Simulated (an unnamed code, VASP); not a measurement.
# Cross-check of ZnH2O2 between VASP and the unnamed code, part 2 of 2

Aim: how closely do two programs agree when they are given the same cell, functional and k mesh? Of the first pair: The structure shown is the start of the unnamed-code relaxation below; VASP solves that cell, so the two are compared at the walk's first step.

VASP 6.6.1 and the unnamed code.

So far: The starting structure; the unnamed code: relaxation, PBE; VASP: single point, PBE, start cell, pair 1.

### Step 3. VASP: single point, PBE, start cell, pair 1 (continued)

Level of this step: PBE; plane waves and PAW (Zn, O, H) (VASP).

Numbers of over 12 decimals in the logs are rounded to 6 here.

From OUTCAR (step 3):

```text
ion  position               nearest neighbor table
   1  0.333  0.333  0.319-   3 1.99   2 1.99   3 1.99   2 1.99   3 1.99   2 1.99
   2  1.000  0.000  0.350-   4 0.91   1 1.99   1 1.99   1 1.99
   3  0.667  0.667  0.287-   5 0.91   1 1.99   1 1.99   1 1.99
   4  0.972  0.972  0.379-   2 0.91
   5  0.695  0.695  0.258-   3 0.91

  LATTYP: Found a hexagonal cell.
 ALAT       =     2.9873110638
 C/A-ratio  =    10.4937679172

 Subroutine GETGRP returns: Found  4 space group operations
 (whereof  2 operations were pure point group operations)

The static configuration has the point symmetry C_1h.
 The point group associated with its full space group is C_2h.

 Found     31 irreducible k-points:

   k-points           NKPTS =     31   k-points in BZ     NKDIM =     31   number of bands    NBANDS=     19

   dimension x,y,z NGX =    24 NGY =   24 NGZ =  240
   dimension x,y,z NGXF=    48 NGYF=   48 NGZF=  480

   ENCUT  =  520.0 eV  38.22 Ry    6.18 a.u.   5.55  5.55 58.29*2*pi/ulx,y,z

   NELECT =      26.0000    total number of electrons

 k-points in reciprocal lattice and weights: Automatic mesh
   0.00000000  0.00000000  0.00000000       0.010
   0.10000000  0.00000000  0.00000000       0.040
   0.10000000  0.10000000  0.00000000       0.020
   0.20000000  0.00000000  0.00000000       0.040
   0.20000000  0.20000000  0.00000000       0.020
   0.30000000 -0.00000000  0.00000000       0.040
   0.30000000  0.30000000  0.00000000       0.020
   0.40000000 -0.00000000  0.00000000       0.040
   0.40000000  0.40000000  0.00000000       0.020
[...]
-0.40000000  0.30000000  0.00000000       0.040
  -0.30000000  0.30000000  0.00000000       0.020

 dipolmoment           0.000000      0.000000     -0.000000 electrons x Angstroem

 average (electrostatic) potential at core
       1 -38.8157       2 -77.3769       3 -77.3769       4 -42.9382       5 -42.9381

 E-fermi :  -1.4069

 k-point     1 :       0.0000    0.0000    0.0000
  band No.  band energies     occupation
    ...
      9      -5.9870      2.00000
     10      -4.0533      2.00000
     11      -4.0500      2.00000
     12      -2.3812      2.00000
     13      -2.3301      2.00000
     14      -0.5535      0.00000
     15      -0.1297      0.00000
     16       0.7089      0.00000
     17       0.9327      0.00000
     18       1.1916      0.00000
    ...

 k-point     2 :       0.1000    0.0000    0.0000
  band No.  band energies     occupation
    ...
      9      -6.0386      2.00000
     10      -4.3641      2.00000
     11      -4.0883      2.00000
     12      -2.6946      2.00000
     13      -2.4116      2.00000
     14      -0.2431      0.00000
     15       0.1044      0.00000
     16       0.9362      0.00000
     17       1.1584      0.00000
     18       1.4341      0.00000
    ...

 k-point     3 :       0.1000    0.1000    0.0000
  band No.  band energies     occupation
    ...
      9      -6.0212      2.00000
     10      -4.4016      2.00000
     11      -4.0948      2.00000
     12      -2.6911      2.00000
     13      -2.3742      2.00000
     14      -0.2425      0.00000
     15       0.0997      0.00000
     16       0.9362      0.00000
     17       1.1581      0.00000
     18       1.4338      0.00000
    ...

  Total        7.3408465      7.1291416     11.1187411      0.1833421     -0.4202887     -0.7279461
  in kB       48.5459890     47.1459561     73.5297055      1.2124658     -2.7794246     -4.8140036
  external PRESSURE =      56.4072168 kB  Pullay stress =       0.0000000 kB

  energy-cutoff  :      520.00
  volume of cell :      242.27
      direct lattice vectors                 reciprocal lattice vectors
     2.987311000  0.000000000  0.000000000     0.334749211 -0.193267628  0.000000000
     1.493656000  2.587087000  0.000000000     0.000000000  0.386535126  0.000000000
     0.000000000  0.000000000 31.348149000     0.000000000  0.000000000  0.031899810

 POSITION                                       TOTAL-FORCE (eV/Angst)
 -----------------------------------------------------------------------------------
      1.49351      0.86228      9.98854         0.000000      0.000000      0.000000
      2.98731      0.00000     10.98036         0.457453      0.264110     -1.704135
      2.98701      1.72455      8.99673        -0.457453     -0.264110      1.704135
      4.35416      2.51387     11.87558        -0.432961     -0.249970      3.862677
      3.11382      1.79777      8.10150         0.432961      0.249970     -3.862677
 -----------------------------------------------------------------------------------
    total drift:                                0.000053     -0.000165      0.000034

  FREE ENERGIE OF THE ION-ELECTRON SYSTEM (eV)
  ---------------------------------------------------
  free  energy   TOTEN  =       -22.4704095642 eV

  energy  without entropy=      -22.4704095626  energy(sigma->0) =      -22.47040956

 vacuum level on the upper side and lower side of the slab         0.721         0.721

 total charge
# of ion       s       p       d       tot
------------------------------------------
    1        0.434   0.541  10.005  10.980
    2        1.565   3.662   0.000   5.227
    3        1.565   3.662   0.000   5.227
    4        0.707   0.182   0.000   0.889
    5        0.707   0.182   0.000   0.889
--------------------------------------------------
tot          4.979   8.229  10.005  23.213

[... 3 further parts left out ...]
```

### Step 4. Differences

Known differences besides the potentials themselves: the unnamed code cuts the interaction across the vacuum, VASP repeats the sheet with a dipole correction (LDIPOL); the cutoff is 420 eV in the unnamed code and 520 eV in VASP. Total energies have different zeros and are not compared.

Forces (eV/Å; atoms numbered as in POSCAR):

```
atom        unnamed x, y, z           VASP x, y, z
 Zn1    0.000, 0.000, 0.000    0.000, 0.000, 0.000
  O2   0.414, 0.239, -1.509   0.457, 0.264, -1.704
  O3  -0.414, -0.239, 1.509  -0.457, -0.264, 1.704
  H4  -0.393, -0.227, 3.563  -0.433, -0.250, 3.863
  H5   0.393, 0.227, -3.563   0.433, 0.250, -3.863
```

The forces differ by 133 meV/Å r.m.s., which is 8.5 % of the r.m.s. force of 1.564 eV/Å (both taken over all components). Where the cell holds vacuum, a pressure given here is an average over it and none of the material.

### Step 5. The unnamed code: relaxation, PBE

This run makes the geometry at which the two programs are then compared.

The structure compared here is the end of the unnamed-code relaxation.

This is the run of step 2 again, met here at its other cell.

### Step 6. VASP: single point, PBE, relaxed cell, pair 2

The same cell, functional, mesh and smearing now go to VASP, with its own data sets.

INCAR reads:

```
SYSTEM = ZnH2O2
PREC = Accurate
ENCUT = 520
EDIFF = 1E-06
NELM = 120
ISMEAR = -1
SIGMA = 0.05
LREAL = .FALSE.
ALGO = Normal
GGA = PE
NBANDS = 19
LORBIT = 11
LWAVE = .FALSE.
LCHARG = .FALSE.
ISIF = 2
LDIPOL = .TRUE.
IDIPOL = 3
DIPOL = 0.5 0.5 0.319
LVHAR = .TRUE.
LASPH = .TRUE.
GGA_COMPAT = .FALSE.
EFERMI = MIDGAP
NELMDL = -8
KPAR = 2
```

POSCAR reads:

```
ZnH2O2
1.0
    3.2366345310      0.0002152719      0.0000000000
    1.6185036964      2.8029000906      0.0000000000
    0.0000000000      0.0000000000     31.3481485347
Zn O H
1 2 2
Direct
    0.3333000000      0.3333000000      0.3186325945
    0.0000248400      0.0000248400      0.3514865833
    0.6665751600      0.6665751600      0.2857786057
    0.9996658342      0.9996658342      0.3823412581
    0.6669341658      0.6669341658      0.2549239310
```

KPOINTS reads:

```
Automatic mesh
0
Gamma
10 10 1
0 0 0
```

PAW data sets: Zn, O and H (PBE family, release 64).

Launch:

```
$ mpirun -np 2 vasp_std
```

The log of the run:

```text
[... set-up lines as in an earlier step ...]
 entering main loop
       N       E                     dE             d eps       ncg     rms          rms(c)
DAV:   2     0.887364135176E+01   -0.20693E+03   -0.19703E+03  1626   0.248E+02
DAV:   3    -0.260982291562E+02   -0.34972E+02   -0.34671E+02  1415   0.118E+02
DAV:   4    -0.270671985453E+02   -0.96897E+00   -0.96725E+00  1614   0.230E+01
DAV:   5    -0.270764226948E+02   -0.92241E-02   -0.92203E-02  1472   0.215E+00
[...]
DAV:  26    -0.233342797877E+02   -0.16931E-05   -0.85861E-08  1116   0.210E-03    0.219E-04
DAV:  27    -0.233342808989E+02   -0.11112E-05   -0.20715E-08  1088   0.295E-03    0.220E-04
DAV:  28    -0.233342818043E+02   -0.90545E-06   -0.12882E-08  1018   0.170E-03
   1 F= -.23334282E+02 E0= -.23334282E+02  d E =-.405446E-10
```

Parts of OUTCAR (step 6):

```text
  Total        0.0287903      0.0270247      0.2128752      0.0015290      0.0003340      0.0005786
  in kB        0.1622035      0.1522563      1.1993311      0.0086145      0.0018815      0.0032601
  external PRESSURE =       0.5045970 kB  Pullay stress =       0.0000000 kB

 POSITION                                       TOTAL-FORCE (eV/Angst)
 -----------------------------------------------------------------------------------
      1.61822      0.93428      9.98854        -0.000000      0.000000      0.000000
      0.00012      0.00007     11.01845        -0.001791     -0.001034     -0.088080
      3.23631      1.86849      8.95863         0.001791      0.001034      0.088080
      4.85352      2.80218     11.98569         0.001056      0.000610      0.118185
      3.23806      1.86949      7.99139        -0.001056     -0.000610     -0.118185
 -----------------------------------------------------------------------------------
    total drift:                                0.000001      0.000000      0.000105

  FREE ENERGIE OF THE ION-ELECTRON SYSTEM (eV)
  ---------------------------------------------------
  free  energy   TOTEN  =       -23.3342818043 eV

  energy  without entropy=      -23.3342818043  energy(sigma->0) =      -23.33428180

[... 1 part as in an earlier step ...]

[... 2 further parts left out ...]
[key lines of the parts left out:]
E-fermi :  -2.2152
```

### Step 7. Differences

Both answers:

| quantity | unnamed code | VASP | difference |
| --- | --- | --- | --- |
| gap on the k mesh (eV) | 2.366 | 2.328 | +0.038 |

Forces (eV/Å; atoms numbered as in POSCAR):

```
atom         unnamed x, y, z            VASP x, y, z
 Zn1     0.000, 0.000, 0.000     0.000, 0.000, 0.000
  O2  -0.002, -0.001, -0.011  -0.002, -0.001, -0.088
  O3     0.002, 0.001, 0.011     0.002, 0.001, 0.088
  H4    0.001, 0.001, -0.007     0.001, 0.001, 0.118
  H5   -0.001, -0.001, 0.007  -0.001, -0.001, -0.118
```

The forces differ by 54 meV/Å r.m.s., where the r.m.s. force is 0.005 eV/Å in the unnamed code and 0.054 eV/Å in VASP: the atoms lie near their places of rest in the unnamed code, so a percentage would say little (all taken over all components). A gap on the mesh is an upper bound, since the band edges may lie between its points. Where the cell holds vacuum, a pressure given here is an average over it and none of the material.

### Step 8. What came out

* r.m.s. force difference (single point, PBE, start cell, pair 1): 8.5 % of the r.m.s. force
* r.m.s. force difference (single point, PBE, relaxed cell, pair 2): 54 meV/Å

The r.m.s. force difference is 54 meV/Å (single point, PBE, relaxed cell, pair 2), beyond the 12 meV/Å picked in this series as the mark of a large difference. What causes the difference of the single point, PBE, start cell, pair 1 pair stays open here. What causes the difference of the single point, PBE, relaxed cell, pair 2 pair stays open here. How closely two codes agree says nothing of how well the functional describes the real material.

[Lines on the potential files, build, host, timing and source positions are cut from VASP's logs without a mark.]

[Logs are printed without paths, hosts, clocks, repeated set-up lines and the standing remarks that a program may print on its own settings, such as how far it seeks lower states.]

[Hosts, paths, dates, database ids (printed as entryN), source tags and the programs' standing remarks are cut or masked in the printed files.]

[VASP runs that did not converge can be left out without a line of their own.]
